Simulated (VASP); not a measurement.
# ZrS2: quasiparticle gap under strain, part 2 of 5

Wanted: the deformation potential of the gap of ZrS2, from G0W0. The cell is of the CdI2 type, one of the forms listed for this formula. The start is a cell from a database of measured crystal structures.

VASP 6.6.1, plane waves and PAW; the level of theory is named at each step.

So far. Step 2 (Relaxation): At PBE, with these data sets, the largest force is down to 5.5e-4 eV/Å.

### 3. Ground state

This step: PBE; plane waves and PAW (Zr_sv_GW, S_GW) (VASP 6.6.1).

The orbitals come from a self-consistent PBE run with a tight EDIFF and a narrow smearing. KPOINTS_OPT adds the bands along a path, which shows whether the mesh holds the band edges.

File INCAR:

```
SYSTEM = ZrS2
PREC = Accurate
ENCUT = 370
EDIFF = 1E-08
NELM = 100
ISMEAR = 0
SIGMA = 0.01
LREAL = .FALSE.
ALGO = Normal
GGA = PE
NBANDS = 18
LASPH = .TRUE.
LORBIT = 11
LWAVE = .TRUE.
LCHARG = .FALSE.
KPAR = 8
```

File POSCAR:

```
ZrS2
1.0
    3.6299990406      0.0000000000      0.0000000000
   -1.8149995203      3.1436713848      0.0000000000
    0.0000000000      0.0000000000      5.8500000000
Zr S
1 2
Direct
    0.0000000000      0.0000000000      0.0000000000
    0.6666666667      0.3333333333      0.7494213467
    0.3333333333      0.6666666667      0.2505786533
```

File KPOINTS:

```
Automatic mesh
0
Gamma
6 6 4
0 0 0
```

File KPOINTS_OPT:

```
Line mode
12
Line-mode
Reciprocal
  0.00000000   0.00000000   0.00000000 GAMMA
  0.50000000   0.00000000   0.00000000 M

  0.50000000   0.00000000   0.00000000 M
  0.33333333   0.33333333   0.00000000 K

  0.33333333   0.33333333   0.00000000 K
  0.00000000   0.00000000   0.00000000 GAMMA

  0.00000000   0.00000000   0.00000000 GAMMA
  0.00000000   0.00000000   0.50000000 A

  0.00000000   0.00000000   0.50000000 A
  0.50000000   0.00000000   0.50000000 L

  0.50000000   0.00000000   0.50000000 L
  0.33333333   0.33333333   0.50000000 H

  0.33333333   0.33333333   0.50000000 H
  0.00000000   0.00000000   0.50000000 A

  0.50000000   0.00000000   0.50000000 L
  0.50000000   0.00000000   0.00000000 M

  0.33333333   0.33333333   0.00000000 K
  0.33333333   0.33333333   0.50000000 H
```

Potentials, in the order of the species: Zr_sv_GW and S_GW (PBE family, release 64).

Launch:

```console
mpirun -np 8 vasp_std
```

What it wrote:

```text
[banner, memory and clock lines left out]
running    8 mpi-ranks, on    1 nodes
 distrk:  each k-point on    1 cores,    8 groups
 distr:  one band on    1 cores,    1 groups

 POSCAR found type information on POSCAR ZrS
 POSCAR found :  2 types and       3 ions
 [... a notice as in an earlier step ...]

 LDA part: xc-table for (Slater+PW92), standard interpolation
 POSCAR, INCAR and KPOINTS ok, starting setup
 FFT: planning ... GRIDC
 FFT: planning ... GRID_SOFT
 FFT: planning ... GRID
 WAVECAR not read
 entering main loop
       N       E                     dE             d eps       ncg     rms          rms(c)
DAV:   1     0.137362268928E+03    0.13736E+03   -0.98323E+03   864   0.950E+02
DAV:   2    -0.152966683458E+02   -0.15266E+03   -0.14975E+03  1354   0.278E+02
DAV:   3    -0.262248426881E+02   -0.10928E+02   -0.10900E+02  1144   0.734E+01
DAV:   4    -0.265589409070E+02   -0.33410E+00   -0.33395E+00  1468   0.147E+01
DAV:   5    -0.265622016371E+02   -0.32607E-02   -0.32605E-02  1202   0.122E+00    0.748E+00
DAV:   6    -0.232131737816E+02    0.33490E+01   -0.10248E+01  1146   0.170E+01    0.280E+00
DAV:   7    -0.231242648717E+02    0.88909E-01   -0.97880E-01  1106   0.603E+00    0.161E+00
DAV:   8    -0.231121547807E+02    0.12110E-01   -0.12817E-01  1272   0.226E+00    0.553E-01
DAV:   9    -0.231143446981E+02   -0.21899E-02   -0.22305E-02  1180   0.972E-01    0.172E-01
DAV:  10    -0.231141215183E+02    0.22318E-03   -0.51691E-03  1330   0.431E-01    0.655E-02
DAV:  11    -0.231140703609E+02    0.51157E-04   -0.88247E-04  1212   0.185E-01    0.201E-02
DAV:  12    -0.231140683218E+02    0.20391E-05   -0.10576E-04  1100   0.645E-02    0.616E-03
DAV:  13    -0.231140706549E+02   -0.23331E-05   -0.11001E-05  1304   0.214E-02    0.384E-03
DAV:  14    -0.231140701013E+02    0.55364E-06   -0.40757E-06  1184   0.116E-02    0.537E-04
DAV:  15    -0.231140701744E+02   -0.73107E-07   -0.28078E-07  1194   0.389E-03    0.184E-04
DAV:  16    -0.231140701896E+02   -0.15248E-07   -0.20515E-08  1080   0.104E-03    0.780E-05
DAV:  17    -0.231140701891E+02    0.47498E-09   -0.21663E-09   594   0.338E-04
   1 F= -.23114070E+02 E0= -.23114070E+02  d E =-.105884-165
 Start KPOINTS_OPT (optional k-point list driver)
k-point batch [1-24\108]
       N       E                     dE             ncg
DAV:   1    -0.137966654287E+04   -0.13702E+05      864
DAV:   2    -0.499090186360E+04   -0.36112E+04     1292
DAV:   3    -0.524582465627E+04   -0.25492E+03     1182
DAV:   4    -0.525425476455E+04   -0.84301E+01     1414
DAV:   5    -0.525433587384E+04   -0.81109E-01     1252
DAV:   6    -0.525433873065E+04   -0.28568E-02     1414
DAV:   7    -0.525433875681E+04   -0.26164E-04     1252
DAV:   8    -0.525433875773E+04   -0.91650E-06     1390
DAV:   9    -0.525433875774E+04   -0.79126E-08     1108
[...]
k-point batch [97-108\108]
       N       E                     dE             ncg
DAV:   1     0.795668322623E+04   -0.10121E+05      432
DAV:   2     0.623000765550E+04   -0.17267E+04      630
DAV:   3     0.611172899945E+04   -0.11828E+03      600
DAV:   4     0.610759798979E+04   -0.41310E+01      662
DAV:   5     0.610755248857E+04   -0.45501E-01      612
DAV:   6     0.610755090128E+04   -0.15873E-02      688
DAV:   7     0.610755088944E+04   -0.11835E-04      600
DAV:   8     0.610755088907E+04   -0.37151E-06      688
DAV:   9     0.610755088907E+04   -0.30113E-08      506
 writing wavefunctions
```

Elapsed: 17 s, on 8 MPI ranks of AMD EPYC 7R43, shared host; peak memory 1.4 GiB.

From OUTCAR (step 3):

```text
The static configuration has the point symmetry D_3d.

 Found     24 irreducible k-points:

   k-points           NKPTS =     24   k-points in BZ     NKDIM =     24   number of bands    NBANDS=     18

   ENCUT  =  370.0 eV  27.19 Ry    5.21 a.u.   5.69  5.69  9.18*2*pi/ulx,y,z

   NELECT =      24.0000    total number of electrons

 E-fermi :   5.0747

 k-point     1 :       0.0000    0.0000    0.0000
  band No.  band energies     occupation
    ...
      8       2.0768      2.00000
      9       2.0768      2.00000
     10       4.7790      2.00000
     11       4.7790      2.00000
     12       4.8818      2.00000
     13       6.4255      0.00000
     14       6.4255      0.00000
     15       7.0970      0.00000
     16       9.6952      0.00000
     17       9.6952      0.00000
    ...

 k-point     2 :       0.1667    0.0000    0.0000
  band No.  band energies     occupation
    ...
      8       1.8375      2.00000
      9       2.2323      2.00000
     10       3.2863      2.00000
     11       4.1610      2.00000
     12       4.7641      2.00000
     13       6.4181      0.00000
     14       7.1434      0.00000
     15       7.4375      0.00000
     16       9.4498      0.00000
     17       9.7181      0.00000
    ...

  Total        1.2152355      1.2152355      0.7966077      0.0000000      0.0000000      0.0000000
  in kB       29.1656392     29.1656392     19.1185774      0.0000000      0.0000000      0.0000000
  external PRESSURE =      25.8166186 kB  Pullay stress =       0.0000000 kB

  energy-cutoff  :      370.00
  volume of cell :       66.76
      direct lattice vectors                 reciprocal lattice vectors
     3.629999041  0.000000000  0.000000000     0.275482166  0.159049703  0.000000000
    -1.814999520  3.143671385  0.000000000     0.000000000  0.318099406  0.000000000
     0.000000000  0.000000000  5.850000000     0.000000000  0.000000000  0.170940171

 POSITION                                       TOTAL-FORCE (eV/Angst)
 -----------------------------------------------------------------------------------
      0.00000      0.00000      0.00000         0.000000      0.000000      0.000000
      1.81500      1.04789      4.38411        -0.000000      0.000000      0.006840
     -0.00000      2.09578      1.46589         0.000000     -0.000000     -0.006840
 -----------------------------------------------------------------------------------
    total drift:                                0.000000     -0.000000     -0.000000

  FREE ENERGIE OF THE ION-ELECTRON SYSTEM (eV)
  ---------------------------------------------------
  free  energy   TOTEN  =       -23.1140701891 eV

  energy  without entropy=      -23.1140701891  energy(sigma->0) =      -23.11407019

 total charge
# of ion       s       p       d       f       tot
--------------------------------------------------
    1        2.415   5.779   0.991   0.018   9.204
    2        1.333   2.379   0.029   0.000   3.742
    3        1.333   2.379   0.029   0.000   3.742
--------------------------------------------------
tot          5.080  10.538   1.050   0.018  16.687

[... 3 parts as in an earlier step ...]

[... 7 further parts left out ...]
```

This step gave:

```yaml
free_energy_toten: -23.11 eV
fermi_energy: 5.075 eV
pressure: 2.582 GPa
least_gap_on_mesh_and_path: 0.7685 eV
least_direct_gap_on_mesh_and_path: 1.544 eV
```

The highest empty bands on the path are converged less tightly, to about 0.1 eV. The electronic bands at the labelled points (eV, zero at the valence-band top; v1 is the highest filled band, c1 the lowest empty one):

| point | v4 | v3 | v2 | v1 | c1 | c2 | c3 | c4 |
| --- | --- | --- | --- | --- | --- | --- | --- | --- |
| Γ | -2.81 | -0.11 | -0.11 | -0.01 | 1.54 | 1.54 | 2.21 | 4.81 |
| 0.45 of the way | -2.57 | -2.35 | -0.98 | -0.40 | 1.39 | 2.57 | 2.81 | 4.80 |
| M | -2.61 | -2.53 | -1.97 | -1.27 | 0.98 | 3.33 | 3.68 | 5.72 |
| 0.45 of the way | -2.48 | -2.25 | -2.15 | -1.67 | 1.68 | 3.23 | 3.41 | 5.08 |
| K | -3.49 | -2.18 | -2.18 | -1.51 | 2.25 | 3.18 | 3.18 | 4.97 |
| 0.45 of the way | -3.19 | -2.35 | -1.90 | -0.76 | 1.81 | 2.47 | 3.45 | 4.36 |
| Γ | -2.81 | -0.11 | -0.11 | -0.01 | 1.54 | 1.54 | 2.21 | 4.81 |
| 0.45 of the way | -2.79 | -0.79 | -0.18 | -0.18 | 1.52 | 1.52 | 2.47 | 4.98 |
| A | -2.77 | -1.96 | -0.27 | -0.27 | 1.50 | 1.50 | 2.64 | 5.24 |
| 0.55 of the way | -2.57 | -2.18 | -1.05 | -0.87 | 1.20 | 2.85 | 3.28 | 4.60 |
| L | -2.70 | -2.43 | -0.96 | -0.82 | 0.77 | 3.32 | 3.67 | 5.16 |
| 0.45 of the way | -2.55 | -2.40 | -1.72 | -1.12 | 1.38 | 3.22 | 3.36 | 4.91 |
| H | -3.13 | -2.14 | -1.90 | -1.90 | 2.36 | 2.80 | 2.80 | 5.65 |
| 0.55 of the way | -2.59 | -1.87 | -1.63 | -0.83 | 1.99 | 2.03 | 3.49 | 4.55 |
| A | -2.77 | -1.96 | -0.27 | -0.27 | 1.50 | 1.50 | 2.64 | 5.24 |
| jump to L | -2.70 | -2.43 | -0.96 | -0.82 | 0.77 | 3.32 | 3.67 | 5.16 |
| 0.45 of the way | -2.64 | -2.40 | -1.29 | -1.09 | 0.89 | 3.32 | 3.67 | 5.38 |
| M | -2.61 | -2.53 | -1.97 | -1.27 | 0.98 | 3.33 | 3.68 | 5.72 |
| jump to K | -3.49 | -2.18 | -2.18 | -1.51 | 2.25 | 3.18 | 3.18 | 4.97 |
| 0.45 of the way | -3.41 | -2.06 | -2.06 | -1.75 | 2.30 | 3.00 | 3.00 | 5.25 |
| H | -3.13 | -2.14 | -1.90 | -1.90 | 2.36 | 2.80 | 2.80 | 5.65 |

Of the projections kept (Zr, S), the largest for each band there; the rest of the weight can lie on other orbitals:

```csv
point,v4,v3,v2,v1,c1,c2,c3,c4
Γ,S 0.63,S 0.97,S 0.97,S 0.98,Zr 0.92,Zr 0.92,Zr 0.81,Zr 0.53
M,S 0.70,S 0.66,S 0.94,S 0.94,Zr 0.68,Zr 0.99,Zr 0.92,Zr 0.62
K,S 0.75,S 0.80,S 0.80,S 0.92,Zr 0.91,Zr 0.71,Zr 0.71,Zr 0.76
Γ,S 0.63,S 0.97,S 0.97,S 0.98,Zr 0.92,Zr 0.92,Zr 0.81,Zr 0.53
A,S 0.62,S 0.98,S 0.97,S 0.97,Zr 0.92,Zr 0.92,Zr 0.71,Zr 0.53
L,S 0.68,S 0.73,S 0.94,S 0.95,Zr 0.77,Zr 0.99,Zr 0.93,Zr 0.65
```

The electronic bands as a text plot (rows in eV, shown from -4.6 to 4.3 only):

```
    4.2 |                            +
    3.8 |       ++                        ++             ++++
    3.4 |     ++++++  ++++            +++++++    +++++   ++++
    3.0 |    +++   +++++  ++         + ++    ++ +     +      +++
    2.7 |   ++          ++  +    ++++ +        ++      ++       +
    2.3 |+++        ++++  ++ ++++    +        +++++          ++++
    1.9 | ++       +    +++++       +        +   ++++++
    1.5 |++++     +          +++++++++                +++
    1.2 |    +++++                    ++    +               +
    0.8 |                               ++++             +++
    0.4 |
    0.0 |***                ****
   -0.3 |** *             ** * ******                  **
   -0.7 | ** *           *  *   *   ** *  **       ** *
   -1.1 |  ****         *  *         ********     *  **  ***
   -1.5 |     **** *****  * *    *  *       **   *  ***   * **
   -1.8 |      ****      * *      ** *       ********* **  ** ***
   -2.2 |   *     *********           ****    *****          ** *
   -2.6 |  *********    *  **      ***********   * ***** ****
   -2.9 |*** **** *    ** ********** **       ***    * **  **
   -3.3 |   ***    ********       ***  *  ***      ** *****  ****
   -3.7 |    *      ***** *          ** **   *********       ****
   -4.1 |   * *    *       **   **     **    *
   -4.4 |***   ****          ***         ****            ****
         Γ      M    K        Γ   A       L    H       A|L M|K  H
```

The cell has a gap of 0.769 eV on mesh and path and a pressure of +2.6 GPa, which holds the misfit of the given cell and coordinates with this functional, and any error of cutoff, mesh and data sets. Spin-orbit coupling is left out, which can shift or reorder these edges.

### 4. Empty bands

The next step needs empty bands that the ground-state run didn't converge, so the Hamiltonian is diagonalised exactly for NBANDS bands, in a single step. LOPTICS writes the k-derivatives of the orbitals (WAVEDER), which give the long-wavelength limit of the screening.

File INCAR:

```
SYSTEM = ZrS2
PREC = Accurate
ENCUT = 370
ISMEAR = 0
SIGMA = 0.01
LREAL = .FALSE.
GGA = PE
NBANDS = 280
LASPH = .TRUE.
ALGO = Exact
NELM = 1
LWAVE = .TRUE.
LCHARG = .FALSE.
LOPTICS = .TRUE.
NEDOS = 1000
CSHIFT = 0.1
```

POSCAR is that of step 3.

KPOINTS is that of step 3.

Launch:

```console
mpirun -np 8 vasp_std
```

What it wrote:

```text
[banner, memory and clock lines left out]
running    8 mpi-ranks, on    1 nodes
 distrk:  each k-point on    8 cores,    1 groups
 distr:  one band on    1 cores,    8 groups

 POSCAR found type information on POSCAR ZrS
 POSCAR found :  2 types and       3 ions
 [... a notice as in an earlier step ...]

 LDA part: xc-table for (Slater+PW92), standard interpolation
 found WAVECAR, reading the header
  number of bands has changed, file:    18 present:   280
  trying to continue reading WAVECAR, but it might fail
 POSCAR, INCAR and KPOINTS ok, starting setup
 FFT: planning ... GRIDC
 FFT: planning ... GRID_SOFT
 FFT: planning ... GRID
 reading WAVECAR
 random initialization beyond band           18
 the WAVECAR file was read successfully
 initial charge from wavefunction
 entering main loop
       N       E                     dE             d eps       ncg     rms          rms(c)
DIA:   1    -0.231140701860E+02   -0.23114E+02    0.00000E+00     0   0.000E+00
   1 F= -.23114070E+02 E0= -.23114070E+02  d E =-.123218E-52
 writing wavefunctions
 optical routines
 imaginary and real dielectric function
 recalculating local potential from charge density
 direction            1
 direction            2
 direction            3
```

Run time: 24 s. Hardware: 8 MPI ranks; peak memory 1.6 GiB; 2.7 min of CPU time.

From OUTCAR (step 4):

```text
The static configuration has the point symmetry D_3d.

 Found     24 irreducible k-points:

   k-points           NKPTS =     24   k-points in BZ     NKDIM =     24   number of bands    NBANDS=    280

   NELECT =      24.0000    total number of electrons

 E-fermi :   4.9875

 k-point     1 :       0.0000    0.0000    0.0000
  band No.  band energies     occupation
    ...
      8       2.0768      2.00000
      9       2.0768      2.00000
     10       4.7790      2.00000
     11       4.7790      2.00000
     12       4.8818      2.00000
     13       6.4256      0.00000
     14       6.4256      0.00000
     15       7.0971      0.00000
     16       9.6952      0.00000
     17       9.6952      0.00000
    ...

 k-point     2 :       0.1667    0.0000    0.0000
  band No.  band energies     occupation
    ...
      8       1.8375      2.00000
      9       2.2323      2.00000
     10       3.2863      2.00000
     11       4.1610      2.00000
     12       4.7640      2.00000
     13       6.4182      0.00000
     14       7.1434      0.00000
     15       7.4376      0.00000
     16       9.4499      0.00000
     17       9.7181      0.00000
    ...

  Total        1.2152713      1.2152713      0.7957879      0.0000000      0.0000000     -0.0000000
  in kB       29.1665000     29.1665000     19.0989018      0.0000000      0.0000000     -0.0000000
  external PRESSURE =      25.8106339 kB  Pullay stress =       0.0000000 kB

 POSITION                                       TOTAL-FORCE (eV/Angst)
 -----------------------------------------------------------------------------------
      0.00000      0.00000      0.00000        -0.000000      0.000000      0.000000
      1.81500      1.04789      4.38411        -0.000000      0.000000      0.006771
     -0.00000      2.09578      1.46589         0.000000     -0.000000     -0.006771
 -----------------------------------------------------------------------------------
    total drift:                                0.000000     -0.000000     -0.000000

  FREE ENERGIE OF THE ION-ELECTRON SYSTEM (eV)
  ---------------------------------------------------
  free  energy   TOTEN  =       -23.1140701860 eV

  energy  without entropy=      -23.1140701860  energy(sigma->0) =      -23.11407019

 plasma frequency squared (from intraband transitions) (eV^2)
  --------------------------------------------------------------------------------------
       0.000       0.000       0.000
       0.000       0.000       0.000
       0.000       0.000       0.000

[... 7 parts as in an earlier step ...]

[... 5 further parts left out ...]
```

The gap is read on the k-mesh alone, so it is an upper bound where the band edges lie off the mesh.

A gap read on the k-mesh alone can miss the band edges.

This step gave:

| Quantity | Value |
| --- | --- |
| gap on the k-mesh | 0.7759 eV |
| least direct gap on the k-mesh | 1.544 eV |

WAVECAR now holds 280 bands for 24 electrons. Its independent-particle dielectric tensor has xx, yy, zz = 14.8, 14.8, 9.1 on this mesh, which isn't tested for convergence in mesh or bands and lacks local fields.

(Continued in part 3 of 5.)

[Lines on the potential files, build, host, timing and source positions are cut from VASP's logs without a mark.]

[Logs are printed without paths, hosts, clocks, repeated set-up lines and the standing remarks that a program may print on its own settings, such as how far it seeks lower states.]

[Hosts, paths, dates, database ids (printed as entryN), source tags and the programs' standing remarks are cut or masked in the printed files.]

[Pressures printed for these runs are not shown converged in the cutoff: they can be off by several GPa and have the wrong sign.]

[In band tables of VASP the shares of atoms and orbitals are scaled to a sum of 1 inside the atoms' spheres.]
